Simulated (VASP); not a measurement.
# AsRhO4 (Cmmm) in VASP: notebook

Runs on AsRhO4. Level: r2SCAN. Tasks: single point.

Program: VASP 6.6.1. These are calculated values, not measurements. Logs are shortened: lines on timing, memory, paths and dates and some standing lists are left out, and cuts for length are marked.

**1. The cell of the first run**

Symmetry: Cmmm, No. 65, orthorhombic system. The conventional cell has a = 6.333 Å, b = 6.492 Å, c = 3.055 Å, α = 90.00°, β = 90.00°, γ = 90.00°. Within 2.5 Å of As (site symmetry mmm) lie 6 O at 1.85 to 1.94 Å. Within 2.7 Å of Rh (site symmetry mmm) lie 6 O at 2.02 to 2.05 Å. O (site symmetry m2m) has 2 As at 1.94 Å and 1 Rh at 2.05 Å and 5 O at 2.40 to 2.68 Å within 2.7 Å. Within 2.5 Å of O (site symmetry 2mm) lie 1 As at 1.85 Å and 2 Rh at 2.02 Å.

**2. Single point, r2SCAN**

The input, POSCAR:

```
AsRhO4
1.0
    3.1662950000     -3.2459110000      0.0000000000
    3.1662950000      3.2459110000      0.0000000000
    0.0000000000      0.0000000000      3.0549150000
As Rh O
1 1 4
Direct
    0.0000000000      0.0000000000      0.0000000000
    0.5000000000      0.5000000000      0.5000000000
    0.1848020000      0.8151980000      0.5000000000
    0.8151980000      0.1848020000      0.5000000000
    0.2916680000      0.2916680000      0.0000000000
    0.7083320000      0.7083320000      0.0000000000
```

The input, INCAR.step1:

```
PREC = Accurate
ENCUT = 520
ISMEAR = 1
SIGMA = 0.05
LREAL = False
LASPH = True
NELM = 80
NBANDS = 31
GGA = PE
ALGO = Normal
EDIFF = 1E-4
LWAVE = True
LCHARG = False
```

The input, INCAR.step2:

```
PREC = Accurate
ENCUT = 520
EDIFF = 1E-6
ISMEAR = 1
SIGMA = 0.05
LREAL = False
LASPH = True
NELM = 80
ALGO = Normal
ISIF = 2
LWAVE = False
LCHARG = False
METAGGA = R2SCAN
LMIXTAU = True
NBANDS = 31
ISTART = 1
```

The input, KPOINTS:

```
Automatic mesh
0
Gamma
  6 6 8
```

Potentials or basis: VASP PAW PBE potentials, release 64 (As, Rh_pv, O).

The run is started by

```bash
$ cat potpaw_PBE.64/As/POTCAR potpaw_PBE.64/Rh_pv/POTCAR potpaw_PBE.64/O/POTCAR > POTCAR
$ cp INCAR.step1 INCAR
$ mpirun -np 1 vasp_std > vasp.out
$ cp INCAR.step2 INCAR
$ mpirun -np 1 vasp_std > vasp.out
```

OUTCAR:

```text
PREC = Accurate
   ENCUT = 520
   EDIFF = 1E-6
   ISMEAR = 1
   LREAL = False
   LASPH = True
   NELM = 80
   ISIF = 2
   METAGGA = R2SCAN
   ISTART = 1

 ion  position               nearest neighbor table
   1  0.000  0.000  0.000-   5 1.85   6 1.85   3 1.94   4 1.94   3 1.94   4 1.94
   2  0.500  0.500  0.500-   5 2.02   6 2.02   5 2.02   6 2.02   3 2.05   4 2.05
   3  0.185  0.815  0.500-   1 1.94   1 1.94   2 2.05
   4  0.815  0.185  0.500-   1 1.94   1 1.94   2 2.05
   5  0.292  0.292  0.000-   1 1.85   2 2.02   2 2.02
   6  0.708  0.708  0.000-   1 1.85   2 2.02   2 2.02

  LATTYP: Found a base centered orthorhombic cell.
 ALAT       =     6.3325900000
 B/A-ratio  =     1.0251448459
 C/A-ratio  =     0.4824116199

  Lattice vectors:

 A1 = (   3.1662950000,  -3.2459110000,   0.0000000000)
 A2 = (   3.1662950000,   3.2459110000,   0.0000000000)
 A3 = (   0.0000000000,   0.0000000000,   3.0549150000)

Analysis of symmetry for initial positions (statically):
=====================================================================
 Subroutine PRICEL returns:
 Original cell was already a primitive cell.

 Routine SETGRP: Setting up the symmetry group for a
 base centered orthorhombic supercell.

 Subroutine GETGRP returns: Found  8 space group operations
 (whereof  8 operations were pure point group operations)
 out of a pool of  8 trial point group operations.

The static configuration has the point symmetry D_2h.

Analysis of symmetry for dynamics (positions and initial velocities):
=====================================================================
 Subroutine PRICEL returns:
 Original cell was already a primitive cell.

 Routine SETGRP: Setting up the symmetry group for a
 base centered orthorhombic supercell.

 Subroutine GETGRP returns: Found  8 space group operations
 (whereof  8 operations were pure point group operations)
 out of a pool of  8 trial point group operations.

The dynamic configuration has the point symmetry D_2h.

 Subroutine INISYM returns: Found  8 space group operations
 (whereof  8 operations are pure point group operations),
 and found     1 'primitive' translations

----------------------------------------------------------------------------------------

                                     Primitive cell

  volume of cell :      62.7938

  direct lattice vectors                    reciprocal lattice vectors
     3.166295000 -3.245911000  0.000000000     0.157913271 -0.154039960  0.000000000
     3.166295000  3.245911000  0.000000000     0.157913271  0.154039960  0.000000000
     0.000000000  0.000000000  3.054915000     0.000000000  0.000000000  0.327341350

  length of vectors
     4.534463832  4.534463832  3.054915000     0.220601247  0.220601247  0.327341350

  position of ions in fractional coordinates (direct lattice)
     0.000000000  0.000000000  0.000000000
     0.500000000  0.500000000  0.500000000
     0.184802000  0.815198000  0.500000000
     0.815198000  0.184802000  0.500000000
     0.291668000  0.291668000  0.000000000
     0.708332000  0.708332000  0.000000000

  ion indices of the primitive-cell ions
   primitive index   ion index
                 1           1
                 2           2
                 3           3
                 4           4
                 5           5
                 6           6

----------------------------------------------------------------------------------------

 KPOINTS: Automatic mesh

Automatic generation of k-mesh.
 Grid dimensions read from file:
 generate k-points for:    6    6    8

 Generating k-lattice:

  Cartesian coordinates                     Fractional coordinates (reciprocal lattice)
     0.026318878 -0.025673327  0.000000000     0.166666667 -0.000000000  0.000000000
     0.026318878  0.025673327  0.000000000    -0.000000000  0.166666667  0.000000000
     0.000000000  0.000000000  0.040917669     0.000000000  0.000000000  0.125000000

  Length of vectors
     0.036766875  0.036766875  0.040917669

  Shift w.r.t. Gamma in fractional coordinates (k-lattice)
     0.000000000  0.000000000  0.000000000

 Subroutine IBZKPT returns following result:
 ===========================================

 Found     65 irreducible k-points:

 Following reciprocal coordinates:
            Coordinates               Weight
  0.000000  0.000000  0.000000      1.000000
  0.166667 -0.000000  0.000000      4.000000
  0.333333 -0.000000  0.000000      4.000000
  0.500000  0.000000  0.000000      2.000000
  0.166667  0.166667  0.000000      2.000000
  0.333333  0.166667  0.000000      4.000000
[... 16 lines left out ...]
  0.333333  0.333333  0.125000      4.000000
  0.500000  0.333333  0.125000      8.000000
 [... further k-points ...]
   k-points           NKPTS =     65   k-points in BZ     NKDIM =     65   number of bands    NBANDS=     31
   number of dos      NEDOS =    301   number of ions     NIONS =      6
   total plane-waves  NPLWV =  31104
   dimension x,y,z NGX =    36 NGY =   36 NGZ =   24
   dimension x,y,z NGXF=    72 NGYF=   72 NGZF=   48
   ions per type =               1   1   4
   NGX,Y,Z   is equivalent  to a cutoff of  13.20, 13.20, 13.06 a.u.
   NGXF,Y,Z  is equivalent  to a cutoff of  26.40, 26.40, 26.12 a.u.
 SYSTEM =  unknown system
   PREC   = accura    normal or accurate (medium, high low for compatibility)
   ISTART =      1    job   : 0-new  1-cont  2-samecut
   ICHARG =      0    charge: 1-file 2-atom 10-const
   ISPIN  =      1    spin polarized calculation?
   LNONCOLLINEAR =      F non collinear calculations
   LSORBIT =      F    spin-orbit coupling
   LASPH  =      T    aspherical Exc in radial PAW
   ENCUT  =  520.0 eV  38.22 Ry    6.18 a.u.   8.43  8.43  5.68*2*pi/ulx,y,z
   NELM   =     80;   NELMIN=  2; NELMDL=  0     # of ELM steps
   EDIFF  = 0.1E-05   stopping-criterion for ELM
   LREAL  =      F    real-space projection
   EDIFFG = 0.1E-04   stopping-criterion for IOM
   NSW    =      0    number of steps for IOM
   IBRION =     -1    ionic relax: 0-MD 1-quasi-New 2-CG
   NFREE  =      0    steps in history (QN), initial steepest desc. (CG)
   ISIF   =      2    stress and relaxation
   ISYM   =      2    0-nonsym 1-usesym 2-fastsym
   POTIM  = 0.5000    time-step for ionic-motion
   TEBEG  =    0.0;   TEEND  =   0.0 temperature during run
   PSTRESS=    0.0 pullay stress
   NELECT =      44.0000    total number of electrons
   NUPDOWN=      -1.0000    fix difference up-down
   EMIN   =  10.00;   EMAX   =-10.00  energy-range for DOS
   EFERMI =   0.00;   METHOD = LEGACY
   ISMEAR =     1;   SIGMA  =   0.05  broadening in eV -4-tet -1-fermi 0-gaus
   EFERMI_NEDOS =   21; number of points for ismear=-14 and -15
   IALGO  =     38    algorithm
   IMIX   =      4    mixing-type and parameters
     AMIX     =   0.40;   BMIX     =  1.00
     AMIX_MAG =   1.60;   BMIX_MAG =  1.00
  volume/ion in A,a.u.               =      10.47        70.63
  Fermi-wavevector in a.u.,A,eV,Ry     =   1.454075  2.747803 28.767246  2.114333
  Thomas-Fermi vector in A             =   2.571267
   LORBIT       =      0    0 simple, 1 ext, 2 COOP (PROOUT), +10 PAW based schemes
   METAGGA = R2SCAN    functional components
   LHFCALC =     F    Hartree Fock is set to
   AEXX    =    0.0000 exact exchange contribution
   IVDW    =     0    specifies the selected vdW correction
   LEPSILON=     F    determine dielectric tensor
   LRPA    =     F    only Hartree local field effects (RPA)
 non-spin polarized calculation
 Methfessel and Paxton  Order N= 1 SIGMA  =   0.05
  energy-cutoff  :      520.00
  volume of cell :       62.79
 maximum number of plane-waves:      1707
 NGX is ok and might be reduce to    36
   NGX = 17   NGY = 17   NGZ = 11

 number of electron      44.0000008 magnetization

 Free energy of the ion-electron system (eV)
  ---------------------------------------------------
  ext. energy  EPLUGINS =         0.00000000
  ---------------------------------------------------
  free energy    TOTEN  =       -69.20135773 eV

  energy without entropy =      -69.20127443  energy(sigma->0) =      -69.20132996

 E-fermi :   5.9257     XC(G=0): -12.3317

 val. band max:        5.9199688275   @ k =   0.3333   0.3333   0.0000
 cond. band min:       5.9383876605   @ k =   0.3333   0.3333   0.1250
 fundamental gap:      0.0184188330
 Fermi energy:         5.9256703633

 k-point     1 :       0.0000    0.0000    0.0000
  band No.  band energies     occupation
      1     -42.5689      2.00000
      2     -42.5607      2.00000
      3     -42.4877      2.00000
      4     -17.0548      2.00000
      5     -14.2305      2.00000
      6     -14.1512      2.00000
[... 23 lines left out ...]
     30      17.1549      0.00000
     31      18.0312      0.00000

 k-point     2 :       0.1667   -0.0000    0.0000
  band No.  band energies     occupation
      1     -42.5689      2.00000
      2     -42.5608      2.00000
      3     -42.4878      2.00000
      4     -16.9838      2.00000
      5     -14.4157      2.00000
      6     -14.2537      2.00000
[... 23 lines left out ...]
     30      17.3474      0.00000
     31      18.0787      0.00000

 k-point     3 :       0.3333   -0.0000    0.0000
  band No.  band energies     occupation
      1     -42.5689      2.00000
      2     -42.5609      2.00000
      3     -42.4879      2.00000
      4     -16.8180      2.00000
      5     -14.7794      2.00000
      6     -14.3164      2.00000
[... 23 lines left out ...]
     30      17.6526      0.00000
     31      17.9226      0.00000

 k-point     4 :       0.5000    0.0000    0.0000
  band No.  band energies     occupation
      1     -42.5689      2.00000
      2     -42.5610      2.00000
      3     -42.4880      2.00000
      4     -16.7172      2.00000
      5     -14.9577      2.00000
      6     -14.3443      2.00000
[... 635 lines left out ...]
     30      17.6509      0.00000
     31      17.9043      0.00000

 k-point    23 :       0.3333    0.3333    0.1250
  band No.  band energies     occupation
      1     -42.5883      2.00000
      2     -42.5578      2.00000
      3     -42.4868      2.00000
      4     -16.5841      2.00000
      5     -14.7133      2.00000
      6     -14.2521      2.00000
[... 23 lines left out ...]
     30      17.9081      0.00000
     31      18.4059      0.00000

 k-point    24 :       0.5000    0.3333    0.1250
  band No.  band energies     occupation
      1     -42.5883      2.00000
      2     -42.5579      2.00000
      3     -42.4868      2.00000
      4     -16.5543      2.00000
      5     -14.5695      2.00000
      6     -14.2897      2.00000
[... 23 lines left out ...]
     30      17.1029      0.00000
     31      18.0775      0.00000

 [... further k-points ...]
[... 5 lines left out ...]
  --------------------------------------------------------------------------------------
  -------------------------------------------------------------------------------------
  Total       -5.0277986     -3.2433228     -4.9693377      0.0000000      0.0000000      0.0000000
  in kB     -128.2836617    -82.7529804   -126.7920373      0.0000000      0.0000000      0.0000000
  external PRESSURE =    -112.6095598 kB  Pullay stress =       0.0000000 kB

 VOLUME and BASIS-vectors are now :
 -----------------------------------------------------------------------------
  energy-cutoff  :      520.00
  volume of cell :       62.79
      direct lattice vectors                 reciprocal lattice vectors
     3.166295000 -3.245911000  0.000000000     0.157913271 -0.154039960  0.000000000
     3.166295000  3.245911000  0.000000000     0.157913271  0.154039960  0.000000000
     0.000000000  0.000000000  3.054915000     0.000000000  0.000000000  0.327341350

 POSITION                                       TOTAL-FORCE (eV/Angst)
 -----------------------------------------------------------------------------------
      0.00000      0.00000      0.00000         0.000000      0.000000     -0.000000
      3.16629      0.00000      1.52746         0.000000      0.000000     -0.000000
      3.16629      2.04621      1.52746         0.000000      0.315772      0.000000
      3.16629     -2.04621      1.52746         0.000000     -0.315772     -0.000000
      1.84701      0.00000      0.00000        -0.283699      0.000000      0.000000
      4.48558      0.00000      0.00000         0.283699      0.000000     -0.000000
 -----------------------------------------------------------------------------------
    total drift:                                0.000000      0.000000      0.000000

  FREE ENERGIE OF THE ION-ELECTRON SYSTEM (eV)
  ---------------------------------------------------
  free  energy   TOTEN  =       -69.2013577286 eV

  energy  without entropy=      -69.2012744320  energy(sigma->0) =      -69.20132996
```

It took 10 min on 1 thread of Intel Xeon 8259CL, shared host; peak memory 0.26 GiB.

What came out:

- Free energy: -69.2014 eV
- Pressure: -11.3 GPa
- Largest force: 0.316 eV/Å
- Band gap on the k mesh: zero (bands 22 and 23 overlap by 0.04 eV)

Forces in eV/Å, atoms in the order of the input:
```
As   0.000  0.000  0.000
Rh   0.000  0.000  0.000
O    0.000  0.316  0.000
O    0.000 -0.316  0.000
O   -0.284  0.000  0.000
O    0.284  0.000  0.000
```

Levels at points of the mesh, in eV from the Fermi level:
```csv
k point,band 19,band 20,band 21,band 22,band 23,band 24,band 25,band 26
"(0.00, 0.00, 0.00)",-2.29,-1.70,-1.36,-0.56,0.61,2.13,2.77,3.14
"(0.50, 0.00, 0.00)",-2.19,-2.12,-1.74,-0.54,1.19,2.27,2.78,3.92
"(0.50, 0.50, 0.00)",-3.30,-2.74,-1.30,-0.75,0.23,2.76,3.44,4.41
"(0.00, 0.00, 0.50)",-2.81,-1.27,-0.84,0.04,1.10,1.69,2.75,8.43
"(0.50, 0.00, 0.50)",-2.77,-1.27,-1.23,-0.70,1.40,2.84,4.16,7.53
"(0.50, 0.50, 0.50)",-2.31,-1.29,-1.27,-0.80,1.65,1.94,2.06,8.13
```

Caveat: the cell stands under tension; the PAW data sets were made with another functional, which shifts forces and pressure a little.

**3. Single point, r2SCAN**

POSCAR is that of step 2.

The input, INCAR.step1:

```
SYSTEM = AsRhO4
ALGO = Normal ; EDIFF = 1E-4
ENCUT = 520 ; GGA = PE
ISMEAR = 1 ; LASPH = .TRUE.
LCHARG = .FALSE. ; LREAL = .FALSE.
LWAVE = .TRUE. ; NBANDS = 31
NELM = 80 ; PREC = Accurate
SIGMA = 0.05
```

The input, INCAR.step2:

```
SYSTEM = AsRhO4
ALGO = Normal ; EDIFF = 1E-6
ENCUT = 520 ; ISIF = 2
ISMEAR = 1 ; ISTART = 1
LASPH = .TRUE. ; LCHARG = .FALSE.
LMIXTAU = .TRUE. ; LREAL = .FALSE.
LWAVE = .FALSE. ; METAGGA = R2SCAN
NBANDS = 31 ; NELM = 80
PREC = Accurate ; SIGMA = 0.05
```

The input, KPOINTS:

```
k-points
0
G
  6 6 8
  0 0 0
```

Potentials or basis: VASP PAW PBE potentials, release 64 (As, Rh_pv, O).

The run is started by

```bash
$ cat potpaw_PBE.64/As/POTCAR potpaw_PBE.64/Rh_pv/POTCAR potpaw_PBE.64/O/POTCAR > POTCAR
$ cp INCAR.step1 INCAR
$ mpirun -np 1 vasp_std > vasp.out
$ cp INCAR.step2 INCAR
$ mpirun -np 1 vasp_std > vasp.out
```

Run time: 9.1 min. Hardware: 1 thread of Intel Xeon 8259CL, shared host; peak memory 0.26 GiB.

The run converged. Its results:

| Item | Value |
| --- | --- |
| Free energy | -69.2014 eV |
| Pressure | -11.3 GPa |
| Largest force | 0.316 eV/Å |
| Band gap on the k mesh | zero (bands 22 and 23 overlap by 0.04 eV) |

Forces on the atoms (eV/Å):
```
As   0.000  0.000  0.000
Rh   0.000  0.000  0.000
O    0.000  0.316  0.000
O    0.000 -0.316  0.000
O   -0.284  0.000  0.000
O    0.284  0.000  0.000
```

Stress tensor (GPa, compression positive):
```
-12.83   0.00   0.00
  0.00  -8.28   0.00
  0.00   0.00 -12.68
```

Levels at points of the mesh, in eV from the Fermi level:
```tsv
k point	band 18	band 19	band 20	band 21	band 22	band 23	band 24	band 25	band 26	band 27
(0.00, 0.00, 0.00)	-2.55	-2.29	-1.70	-1.36	-0.56	0.61	2.13	2.77	3.14	7.85
(0.50, 0.00, 0.00)	-2.97	-2.19	-2.12	-1.74	-0.54	1.19	2.27	2.78	3.92	8.34
(0.50, 0.50, 0.00)	-3.32	-3.30	-2.74	-1.30	-0.75	0.23	2.76	3.44	4.41	8.27
(0.00, 0.00, 0.50)	-3.54	-2.81	-1.27	-0.84	0.04	1.10	1.69	2.75	8.43	9.47
(0.50, 0.00, 0.50)	-2.90	-2.77	-1.27	-1.23	-0.70	1.40	2.84	4.16	7.53	8.46
(0.50, 0.50, 0.50)	-2.70	-2.31	-1.29	-1.27	-0.80	1.65	1.94	2.06	8.13	8.55
```

Caveat: the cell stands under tension; the PAW data sets were made with another functional, which shifts forces and pressure a little.
